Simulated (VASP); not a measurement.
# MnPSe3: cell size against the level of theory, part 2 of 4

Aim: relax MnPSe3 with several functionals and dispersion schemes, and compare the cells. The start is a computed cell from the Materials Project.

VASP 6.6.1, plane waves and PAW; the level of theory is named at each step.

Still holding for the runs below: The magnetic state follows from one typed start and may not be the lowest. Experiment finds antiferromagnetic order in this phase (below 70 K, arxiv:2406.05319), so this ferromagnetic run describes another state. The k-mesh is coarse for a metal.

So far: Starting point; Relaxation with LDA.

## Step 2: Relaxation with LDA (continued)

Level of this step: LDA, spin-polarised from a ferromagnetic start; plane waves and PAW (Mn_pv, P, Se) (VASP).

The steps of the relaxation (22 of 26):

| step | energy less that of the first step (eV) | largest force (eV/Å) | pressure (GPa) | volume (Å³) |
| --- | --- | --- | --- | --- |
| 1 | 0.0000 | 0.5695 | -3.32 | 244.92 |
| 2 | -0.2997 | 0.9563 | 0.34 | 227.35 |
| 3 | -0.3066 | 1.0274 | 1.23 | 224.48 |
| 5 | -0.6576 | 1.1248 | -1.24 | 213.53 |
| 6 | -0.9739 | 1.6465 | -1.41 | 202.80 |
| 7 | -0.1275 | 3.0228 | 9.66 | 182.30 |
| 8 | -1.0134 | 1.8867 | -0.39 | 199.38 |
| 9 | -1.1237 | 0.3911 | 1.92 | 193.58 |
| 11 | -1.1822 | 0.2237 | -0.13 | 197.93 |
| 12 | -1.1899 | 0.1949 | -0.91 | 199.74 |
| 13 | -1.2169 | 0.0830 | -0.47 | 198.66 |
| 14 | -1.2293 | 0.1012 | 0.02 | 197.51 |
| 15 | -1.2297 | 0.1272 | 0.11 | 197.27 |
| 16 | -1.2359 | 0.1056 | -0.17 | 197.35 |
| 18 | -1.2434 | 0.1658 | -0.39 | 196.69 |
| 19 | -1.2550 | 0.1817 | -0.10 | 194.46 |
| 20 | -1.2646 | 0.2135 | 0.52 | 190.00 |
| 21 | -1.2702 | 0.1015 | 0.15 | 189.77 |
| 22 | -1.2714 | 0.0986 | -0.07 | 189.63 |
| 24 | -1.2753 | 0.0121 | 0.09 | 188.99 |
| 25 | -1.2753 | 0.0133 | 0.12 | 188.95 |
| 26 | -1.2754 | 0.0099 | -0.08 | 189.29 |

| cell as run | before | after | change |
| --- | --- | --- | --- |
| a (Å) | 7.832 | 6.768 | -13.6 % |
| b (Å) | 7.832 | 6.768 | -13.6 % |
| c (Å) | 7.832 | 6.768 | -13.6 % |
| α (°) | 48.23 | 54.15 | +12.3 % |
| β (°) | 48.23 | 54.15 | +12.3 % |
| γ (°) | 48.23 | 54.15 | +12.3 % |
| volume (Å³/atom) | 24.49 | 18.93 | -22.7 % |

The atoms that moved most (Å, as changes of fractional coordinates times the final cell):

| atom | dx | dy | dz | length |
| --- | --- | --- | --- | --- |
| Se5 | -0.100 | 0.253 | -0.006 | 0.272 |
| Se8 | 0.100 | -0.253 | 0.006 | 0.272 |
| Se6 | -0.169 | -0.213 | -0.006 | 0.272 |
| Se9 | 0.169 | 0.213 | 0.006 | 0.272 |
| Se7 | 0.269 | -0.040 | -0.006 | 0.272 |
| Se10 | -0.269 | 0.040 | 0.006 | 0.272 |
| P4 | 0.000 | 0.000 | -0.179 | 0.179 |
| P3 | 0.000 | 0.000 | 0.179 | 0.179 |

Final coordinates:

```
Mn P Se
1.0
     3.08070    1.77864    5.75771
    -3.08070    1.77864    5.75771
     0.00000   -3.55728    5.75771
Mn P Se
2 2 6
Direct
  0.83682 0.83682 0.83682
  0.16318 0.16318 0.16318
  0.56395 0.56395 0.56395
  0.43605 0.43605 0.43605
  0.42222 0.78897 0.04124
  0.04124 0.42222 0.78897
  0.78897 0.04124 0.42222
  0.57778 0.21103 0.95876
  0.95876 0.57778 0.21103
  0.21103 0.95876 0.57778
```

Numbers from this step:

```
electrons                                         : 72
bands                                             : 56
irreducible k-points                              : 14
symmetry operations                               : 6
free energy (TOTEN)                               : -58.9979 eV
energy at zero smearing                           : -58.9651 eV
Fermi energy                                      : 5.967 eV
pressure                                          : -0.07585 GPa
moment of the cell, from the last line of the log : 3.224 μB
metallic                                          : yes
SCF cycles over all ionic steps                   : 262
```

Spin moment in the PAW sphere by atom:

| atom | spin moment in the PAW sphere (μB) |
| --- | --- |
| Mn1 | 1.64 |
| Mn2 | 1.64 |
| P3 | -0.01 |
| P4 | -0.01 |
| Se5 | -0.02 |
| Se6 | -0.02 |
| Se7 | -0.02 |
| Se8 | -0.02 |
| Se9 | -0.02 |
| Se10 | -0.02 |

It ends with a largest force of 0.010 eV/Å and a pressure of -0.08 GPa. The conventional cell has a = 6.161 and c = 17.273 Å. The largest moment is 1.64 μB.

## Step 3: Relaxation with PBEsol

This step: PBEsol, spin-polarised from a ferromagnetic start; plane waves and PAW (Mn_pv, P, Se) (VASP 6.6.1).

PBEsol restores the gradient expansion of exchange and is tuned for the cells of solids.

File INCAR:

```
SYSTEM = MnPSe3
PREC = Accurate
ENCUT = 520
EDIFF = 1E-06
NELM = 100
ISMEAR = -1
SIGMA = 0.05
LREAL = .FALSE.
ALGO = Normal
GGA = PS
NBANDS = 56
ISPIN = 2
MAGMOM = 4 4 0 0 0 0 0 0 0 0
LASPH = .TRUE.
LMAXMIX = 4
LORBIT = 11
LWAVE = .FALSE.
LCHARG = .FALSE.
KPAR = 8
IBRION = 2
NSW = 60
ISIF = 3
EDIFFG = -0.01
```

File POSCAR:

```
MnPSe3
1.0
    3.1997804373      1.8473940968      6.9054975756
   -3.1997804373      1.8473940968      6.9054975756
    0.0000000000     -3.6947881936      6.9054975756
Mn P Se
2 2 6
Direct
    0.8323828600      0.8323828600      0.8323828600
    0.1676171400      0.1676171400      0.1676171400
    0.5535793900      0.5535793900      0.5535793900
    0.4464206100      0.4464206100      0.4464206100
    0.4151439300      0.7494138000      0.0889330100
    0.0889330100      0.4151439300      0.7494138000
    0.7494138000      0.0889330100      0.4151439300
    0.5848560700      0.2505862000      0.9110669900
    0.9110669900      0.5848560700      0.2505862000
    0.2505862000      0.9110669900      0.5848560700
```

File KPOINTS:

```
Automatic mesh
0
Gamma
4 4 4
0 0 0
```

Potentials, in the order of the species: Mn_pv, P and Se (PBE family, release 64).

Launch:

```console
mpirun -np 8 vasp_std
```

The log of the run:

```text
[banner, memory and clock lines left out]
running    8 mpi-ranks, on    1 nodes
 distrk:  each k-point on    1 cores,    8 groups
 distr:  one band on    1 cores,    1 groups

 POSCAR found type information on POSCAR MnP Se
 POSCAR found :  3 types and      10 ions
 [... a notice as in an earlier step ...]

 [... a notice as in an earlier step ...]

 LDA part: xc-table for (Slater+PW92), standard interpolation
 POSCAR, INCAR and KPOINTS ok, starting setup
 FFT: planning ... GRIDC
 FFT: planning ... GRID_SOFT
 FFT: planning ... GRID
 WAVECAR not read
 entering main loop
       N       E                     dE             d eps       ncg     rms          rms(c)
DAV:   1     0.549503671745E+03    0.54950E+03   -0.33608E+04  3472   0.118E+03
DAV:   2    -0.665985834056E+01   -0.55616E+03   -0.52087E+03  3432   0.280E+02
DAV:   3    -0.570750230306E+02   -0.50415E+02   -0.49263E+02  3896   0.882E+01
DAV:   4    -0.582937419396E+02   -0.12187E+01   -0.12110E+01  3672   0.140E+01
DAV:   5    -0.583119410708E+02   -0.18199E-01   -0.18191E-01  3800   0.189E+00    0.185E+01
DAV:   6    -0.583285580634E+02   -0.16617E-01   -0.21771E+01  3736   0.333E+01    0.237E+01
DAV:   7    -0.557338502606E+02    0.25947E+01   -0.94826E+00  3488   0.302E+01    0.112E+01
DAV:   8    -0.559954188432E+02   -0.26157E+00   -0.12812E+00  3696   0.496E+00    0.610E+00
DAV:   9    -0.558661152118E+02    0.12930E+00   -0.34071E-01  3768   0.462E+00    0.309E+00
DAV:  10    -0.559329313826E+02   -0.66816E-01   -0.15467E-01  3608   0.177E+00    0.111E+00
DAV:  11    -0.559336384883E+02   -0.70711E-03   -0.79150E-03  3936   0.379E-01    0.502E-01
DAV:  12    -0.559340535291E+02   -0.41504E-03   -0.13736E-03  3496   0.165E-01    0.263E-01
DAV:  13    -0.559342911133E+02   -0.23758E-03   -0.33434E-04  3808   0.108E-01    0.105E-01
DAV:  14    -0.559343456239E+02   -0.54511E-04   -0.84967E-05  3936   0.425E-02    0.321E-02
DAV:  15    -0.559343506601E+02   -0.50362E-05   -0.95393E-06  3696   0.170E-02    0.127E-02
DAV:  16    -0.559343522313E+02   -0.15712E-05   -0.19444E-06  2920   0.720E-03    0.467E-03
DAV:  17    -0.559343524734E+02   -0.24214E-06   -0.64874E-07  2176   0.489E-03
   1 F= -.55934352E+02 E0= -.55927950E+02  d E =-.559344E+02  mag=     9.9336
 curvature:   0.00 expect dE= 0.000E+00 dE for cont linesearch  0.000E+00
 trial: gam= 0.00000 g(F)=  0.392E-01 g(S)=  0.514E-01 ort = 0.000E+00 (trialstep = 0.100E+01)
 search vector abs. value=  0.906E-01
 bond charge predicted
       N       E                     dE             d eps       ncg     rms          rms(c)
DAV:   1    -0.564912909677E+02   -0.55694E+00   -0.96044E+00  3408   0.202E+01    0.704E+00
DAV:   2    -0.560912264024E+02    0.40006E+00   -0.20578E+00  3472   0.132E+01    0.634E+00
DAV:   3    -0.560118392326E+02    0.79387E-01   -0.17271E-01  3432   0.489E+00    0.140E+00
DAV:   4    -0.560028341099E+02    0.90051E-02   -0.85245E-02  3672   0.985E-01    0.830E-01
DAV:   5    -0.559994434684E+02    0.33906E-02   -0.12808E-02  3624   0.846E-01    0.566E-01
DAV:   6    -0.559989473146E+02    0.49615E-03   -0.26707E-03  3640   0.330E-01    0.226E-01
DAV:   7    -0.559987858596E+02    0.16146E-03   -0.53997E-04  3688   0.127E-01    0.790E-02
DAV:   8    -0.559988044657E+02   -0.18606E-04   -0.45887E-05  3696   0.334E-02    0.373E-02
DAV:   9    -0.559988074199E+02   -0.29542E-05   -0.11461E-05  3728   0.251E-02    0.144E-02
DAV:  10    -0.559988074937E+02   -0.73823E-07   -0.30595E-06  3456   0.676E-03
   2 F= -.55998807E+02 E0= -.55982972E+02  d E =-.644550E-01  mag=     9.7389
[... from here on, the cycles between the ionic steps are left out ...]
   3 F= -.56021890E+02 E0= -.55998797E+02  d E =-.875376E-01  mag=     9.0975
   4 F= -.56058011E+02 E0= -.56036352E+02  d E =-.361210E-01  mag=     8.9485
   5 F= -.56105249E+02 E0= -.56086558E+02  d E =-.833584E-01  mag=     8.8744
   6 F= -.56126480E+02 E0= -.56107631E+02  d E =-.212319E-01  mag=     8.8766
   7 F= -.56129618E+02 E0= -.56110624E+02  d E =-.243691E-01  mag=     8.8783
   8 F= -.56129617E+02 E0= -.56110614E+02  d E =-.243686E-01  mag=     8.8784
   9 F= -.56130270E+02 E0= -.56111287E+02  d E =-.653341E-03  mag=     8.8782
  10 F= -.56130812E+02 E0= -.56111870E+02  d E =-.119439E-02  mag=     8.8779
  11 F= -.56131359E+02 E0= -.56112487E+02  d E =-.547107E-03  mag=     8.8778
  12 F= -.56131950E+02 E0= -.56113262E+02  d E =-.113872E-02  mag=     8.8774
  13 F= -.56132182E+02 E0= -.56113531E+02  d E =-.231384E-03  mag=     8.8771
  14 F= -.56132627E+02 E0= -.56114077E+02  d E =-.676380E-03  mag=     8.8765
  15 F= -.56132375E+02 E0= -.56114003E+02  d E =-.424455E-03  mag=     8.8755
  16 F= -.56132710E+02 E0= -.56114223E+02  d E =-.759398E-03  mag=     8.8761
  17 F= -.56132846E+02 E0= -.56114372E+02  d E =-.136851E-03  mag=     8.8761
  18 F= -.56133196E+02 E0= -.56114755E+02  d E =-.486268E-03  mag=     8.8761
  19 F= -.56133583E+02 E0= -.56115210E+02  d E =-.873085E-03  mag=     8.8760
  20 F= -.56133621E+02 E0= -.56115279E+02  d E =-.911719E-03  mag=     8.8759
  21 F= -.56133894E+02 E0= -.56115543E+02  d E =-.272730E-03  mag=     8.8760
  22 F= -.56134459E+02 E0= -.56116081E+02  d E =-.837739E-03  mag=     8.8763
  23 F= -.56134414E+02 E0= -.56115982E+02  d E =-.793123E-03  mag=     8.8770
  24 F= -.56134639E+02 E0= -.56116232E+02  d E =-.101762E-02  mag=     8.8766
 curvature:  -5.87 expect dE=-0.249E-02 dE for cont linesearch -0.342E-06
 trial: gam= 0.65305 g(F)=  0.342E-03 g(S)=  0.824E-04 ort =-0.120E-04 (trialstep = 0.992E+00)
 search vector abs. value=  0.146E-02
 bond charge predicted
       N       E                     dE             d eps       ncg     rms          rms(c)
DAV:   1    -0.561344639469E+02    0.17455E-03   -0.89678E-02  3696   0.238E+00    0.259E-01
DAV:   2    -0.561350982381E+02   -0.63429E-03   -0.12931E-02  3496   0.687E-01    0.186E-01
DAV:   3    -0.561349462322E+02    0.15201E-03   -0.83873E-04  3576   0.259E-01    0.120E-01
DAV:   4    -0.561348404452E+02    0.10579E-03   -0.14373E-04  3856   0.665E-02    0.503E-02
DAV:   5    -0.561348070859E+02    0.33359E-04   -0.71598E-05  4016   0.509E-02    0.207E-02
DAV:   6    -0.561348056336E+02    0.14523E-05   -0.15576E-05  3624   0.303E-02    0.930E-03
DAV:   7    -0.561348056754E+02   -0.41769E-07   -0.17951E-06  2640   0.961E-03
  25 F= -.56134806E+02 E0= -.56116420E+02  d E =-.166713E-03  mag=     8.8769
 trial-energy change:   -0.000167  1 .order   -0.000175   -0.000413    0.000063
 step:   0.8479(harm=  0.8604)  dis= 0.00205  next Energy=   -56.134810 (dE=-0.171E-03)
 reached required accuracy - stopping structural energy minimisation
```

Wall time 19 min (8 MPI ranks of Intel Xeon 6975P-C (Granite Rapids), shared host); peak memory 7.5 GiB.

OUTCAR, selected parts (step 3):

```text
The static configuration has the point symmetry S_6 .

 Found     14 irreducible k-points:

   NELECT =      72.0000    total number of electrons

 E-fermi :   4.6148

 spin component 1
 k-point     1 :       0.0000    0.0000    0.0000
  band No.  band energies     occupation
    ...
     35       2.5111      1.00000
     36       3.2241      1.00000
     37       3.2241      1.00000
     38       4.1270      0.99994
     39       4.1270      0.99994
     40       4.6892      0.18419
     41       4.6892      0.18419
     42       5.6135      0.00000
     43       5.7119      0.00000
     44       6.6038      0.00000
    ...

 k-point     2 :       0.2500    0.0000   -0.0000
  band No.  band energies     occupation
    ...
     37       2.9509      1.00000
     38       3.9293      1.00000
     39       4.1106      0.99996
     40       4.3023      0.99807
     41       4.5953      0.59654
     42       6.0722      0.00000
     43       6.2178      0.00000
     44       6.6244      0.00000
     45       6.9147      0.00000
     46       6.9959      0.00000
    ...

 k-point     3 :       0.5000    0.0000   -0.0000
  band No.  band energies     occupation
    ...
     37       3.0350      1.00000
     38       3.6893      1.00000
     39       4.0831      0.99998
     40       4.3898      0.98901
     41       4.5754      0.68737
     42       5.8722      0.00000
     43       6.1755      0.00000
     44       6.2662      0.00000
     45       6.8893      0.00000
     46       7.2768      0.00000
    ...

 k-point     4 :       0.2500    0.2500   -0.0000
  band No.  band energies     occupation
    ...
     37       2.9605      1.00000
     38       3.8983      1.00000
     39       4.1782      0.99984
     40       4.2569      0.99922
     41       4.4665      0.95101
     42       6.1879      0.00000
     43       6.1992      0.00000
     44       6.5966      0.00000
     45       7.0054      0.00000
     46       7.1466      0.00000
    ...

  Total       -0.0191678     -0.0191678      0.0081890      0.0000000      0.0000000      0.0000000
  in kB       -0.1374999     -0.1374999      0.0587433      0.0000000      0.0000000      0.0000000
  external PRESSURE =      -0.0720855 kB  Pullay stress =       0.0000000 kB

  energy-cutoff  :      520.00
  volume of cell :      223.35
      direct lattice vectors                 reciprocal lattice vectors
     3.113699137  1.797694966  6.650245284     0.160580707  0.092711311  0.050123464
    -3.113699077  1.797695069  6.650245284    -0.160580704  0.092711316  0.050123464
    -0.000000059 -3.595390035  6.650245284    -0.000000003 -0.185422627  0.050123464

 POSITION                                       TOTAL-FORCE (eV/Angst)
 -----------------------------------------------------------------------------------
     -0.00000      0.00000     16.62656        -0.000000      0.000000     -0.005683
     -0.00000      0.00000      3.32418        -0.000000     -0.000000      0.005683
     -0.00000     -0.00000     11.08742        -0.000000     -0.000000      0.006740
     -0.00000      0.00000      8.86331        -0.000000      0.000000     -0.006740
     -1.07907      1.86862      8.31890        -0.000988     -0.004678      0.000570
     -1.07874     -1.86881      8.31890         0.004546      0.001484      0.000570
      2.15780      0.00019      8.31890        -0.003558      0.003195      0.000570
      1.07907     -1.86862     11.63184         0.000988      0.004678     -0.000570
      1.07874      1.86881     11.63184        -0.004546     -0.001484     -0.000570
     -2.15780     -0.00019     11.63184         0.003558     -0.003195     -0.000570
 -----------------------------------------------------------------------------------
    total drift:                               -0.000000      0.000000     -0.000000

  FREE ENERGIE OF THE ION-ELECTRON SYSTEM (eV)
  ---------------------------------------------------
  free  energy   TOTEN  =       -56.1348056754 eV

  energy  without entropy=      -56.0980350302  energy(sigma->0) =      -56.11642035

 total charge
# of ion       s       p       d       tot
------------------------------------------
    1        0.245   6.208   4.972  11.425
    2        0.245   6.208   4.972  11.425
    3        1.028   1.370   0.000   2.398
    4        1.028   1.370   0.000   2.398
    5        1.484   2.300   0.051   3.835
    6        1.484   2.300   0.051   3.835
    7        1.484   2.300   0.051   3.835
    8        1.484   2.300   0.051   3.835
    9        1.484   2.300   0.051   3.835
   10        1.484   2.300   0.051   3.835
--------------------------------------------------
tot         11.453  28.955  10.251  50.658

 magnetization (x)
# of ion       s       p       d       tot
------------------------------------------
    1        0.032   0.030   3.892   3.954
    2        0.032   0.030   3.892   3.954
    3       -0.005   0.024   0.000   0.019
    4       -0.005   0.024   0.000   0.019
    5        0.009   0.016   0.006   0.030
    6        0.009   0.016   0.006   0.030
    7        0.009   0.016   0.006   0.030
    8        0.009   0.016   0.006   0.030
    9        0.009   0.016   0.006   0.030
   10        0.009   0.016   0.006   0.030
--------------------------------------------------
tot          0.106   0.202   7.820   8.128

[... 8 parts as in an earlier step ...]

[... 9 further parts left out ...]
```

CONTCAR:

```
MnPSe3
   1.00000000000000
     3.1136991366228353    1.7976949663133679    6.6502452837163952
    -3.1136990774123814    1.7976950688688826    6.6502452837163952
    -0.0000000592104540   -3.5953900351822510    6.6502452837163952
  Mn              P               Se
     2     2     6
Direct
     0.8333807357823229    0.8333807357823229    0.8333807357823229
     0.1666192642176773    0.1666192642176773    0.1666192642176773
     0.5557400162062670    0.5557400162062670    0.5557400162062670
     0.4442599837937332    0.4442599837937332    0.4442599837937332
     0.4169368463648186    0.7634913341346983    0.0704878272681496
     0.0704878272681478    0.4169368463648222    0.7634913341346964
     0.7634913341347002    0.0704878272681459    0.4169368463648205
     0.5830631536351815    0.2365086658653016    0.9295121727318502
     0.9295121727318523    0.5830631536351777    0.2365086658653035
     0.2365086658652998    0.9295121727318540    0.5830631536351797
```

The bonds form layers, held to each other by dispersion, which PBEsol lacks, so the spacing between them is unreliable. The PAW data sets were made with PBE, which is usual practice but a small mismatch for other functionals.

Relaxation path (22 of 25):

| step | energy less that of the first step (eV) | largest force (eV/Å) | pressure (GPa) | volume (Å³) |
| --- | --- | --- | --- | --- |
| 1 | 0.0000 | 0.3652 | -1.23 | 244.92 |
| 2 | -0.0645 | 0.3765 | -0.11 | 238.30 |
| 3 | -0.0875 | 0.5323 | 1.28 | 229.35 |
| 4 | -0.1237 | 0.5075 | 1.12 | 227.97 |
| 6 | -0.1921 | 0.1786 | 0.35 | 226.43 |
| 7 | -0.1953 | 0.0421 | -0.11 | 227.79 |
| 8 | -0.1953 | 0.0393 | -0.15 | 227.87 |
| 9 | -0.1959 | 0.0436 | -0.08 | 227.61 |
| 10 | -0.1965 | 0.0576 | 0.03 | 227.11 |
| 11 | -0.1970 | 0.0403 | 0.00 | 226.97 |
| 12 | -0.1976 | 0.0302 | -0.06 | 226.63 |
| 14 | -0.1983 | 0.0267 | 0.08 | 225.62 |
| 15 | -0.1980 | 0.0405 | 0.28 | 224.11 |
| 16 | -0.1984 | 0.0261 | 0.15 | 225.09 |
| 17 | -0.1985 | 0.0262 | 0.13 | 225.04 |
| 18 | -0.1988 | 0.0286 | 0.10 | 224.89 |
| 19 | -0.1992 | 0.0399 | 0.01 | 224.60 |
| 20 | -0.1993 | 0.0463 | -0.03 | 224.47 |
| 22 | -0.2001 | 0.0329 | 0.00 | 223.88 |
| 23 | -0.2001 | 0.0796 | 0.06 | 222.99 |
| 24 | -0.2003 | 0.0563 | 0.03 | 223.43 |
| 25 | -0.2005 | 0.0067 | -0.01 | 223.35 |

| conventional cell, symmetrised | before | after | change |
| --- | --- | --- | --- |
| a (Å) | 6.400 | 6.227 | -2.7 % |
| b (Å) | 6.400 | 6.227 | -2.7 % |
| c (Å) | 20.716 | 19.951 | -3.7 % |
| volume (Å³/atom) | 24.49 | 22.33 | -8.8 % |

The atoms that moved most (Å, as changes of fractional coordinates times the final cell):

| atom | dx | dy | dz | length |
| --- | --- | --- | --- | --- |
| Se6 | -0.063 | -0.081 | -0.017 | 0.104 |
| Se9 | 0.063 | 0.081 | 0.017 | 0.104 |
| Se5 | -0.038 | 0.095 | -0.017 | 0.104 |
| Se8 | 0.038 | -0.095 | 0.017 | 0.104 |
| Se7 | 0.101 | -0.014 | -0.017 | 0.104 |
| Se10 | -0.101 | 0.014 | 0.017 | 0.104 |
| P4 | 0.000 | 0.000 | -0.043 | 0.043 |
| P3 | 0.000 | 0.000 | 0.043 | 0.043 |

The relaxed structure:

```
Mn P Se
1.0
     3.11370    1.79769    6.65025
    -3.11370    1.79770    6.65025
     0.00000   -3.59539    6.65025
Mn P Se
2 2 6
Direct
  0.83338 0.83338 0.83338
  0.16662 0.16662 0.16662
  0.55574 0.55574 0.55574
  0.44426 0.44426 0.44426
  0.41694 0.76349 0.07049
  0.07049 0.41694 0.76349
  0.76349 0.07049 0.41694
  0.58306 0.23651 0.92951
  0.92951 0.58306 0.23651
  0.23651 0.92951 0.58306
```

This step gave:

```
free energy (TOTEN)                               : -56.1348 eV
energy at zero smearing                           : -56.1164 eV
Fermi energy                                      : 4.615 eV
pressure                                          : -0.007209 GPa
moment of the cell, from the last line of the log : 8.877 μB
SCF cycles over all ionic steps                   : 197
```

Spin moment in the PAW sphere by atom:

| atom | spin moment in the PAW sphere (μB) |
| --- | --- |
| Mn1 | 3.95 |
| Mn2 | 3.95 |
| P3 | 0.02 |
| P4 | 0.02 |
| Se5 | 0.03 |
| Se6 | 0.03 |
| Se7 | 0.03 |
| Se8 | 0.03 |
| Se9 | 0.03 |
| Se10 | 0.03 |

It ends at 22.33 Å³/atom, -8.8 % from the start, with -0.01 GPa left. The conventional cell has a = 6.227 and c = 19.951 Å. The largest moment is 3.95 μB.

(Continued in part 3 of 4.)

[Lines on the potential files, build, host, timing and source positions are cut from VASP's logs without a mark.]

[Logs are printed without paths, hosts, clocks, repeated set-up lines and the standing remarks that a program may print on its own settings, such as how far it seeks lower states.]

[Hosts, paths, dates, database ids (printed as entryN), source tags and the programs' standing remarks are cut or masked in the printed files.]

[A measured line is paired with the nearest computed mode of its activity, which favours agreement.]

[In band tables of VASP the shares of atoms and orbitals are scaled to a sum of 1 inside the atoms' spheres.]
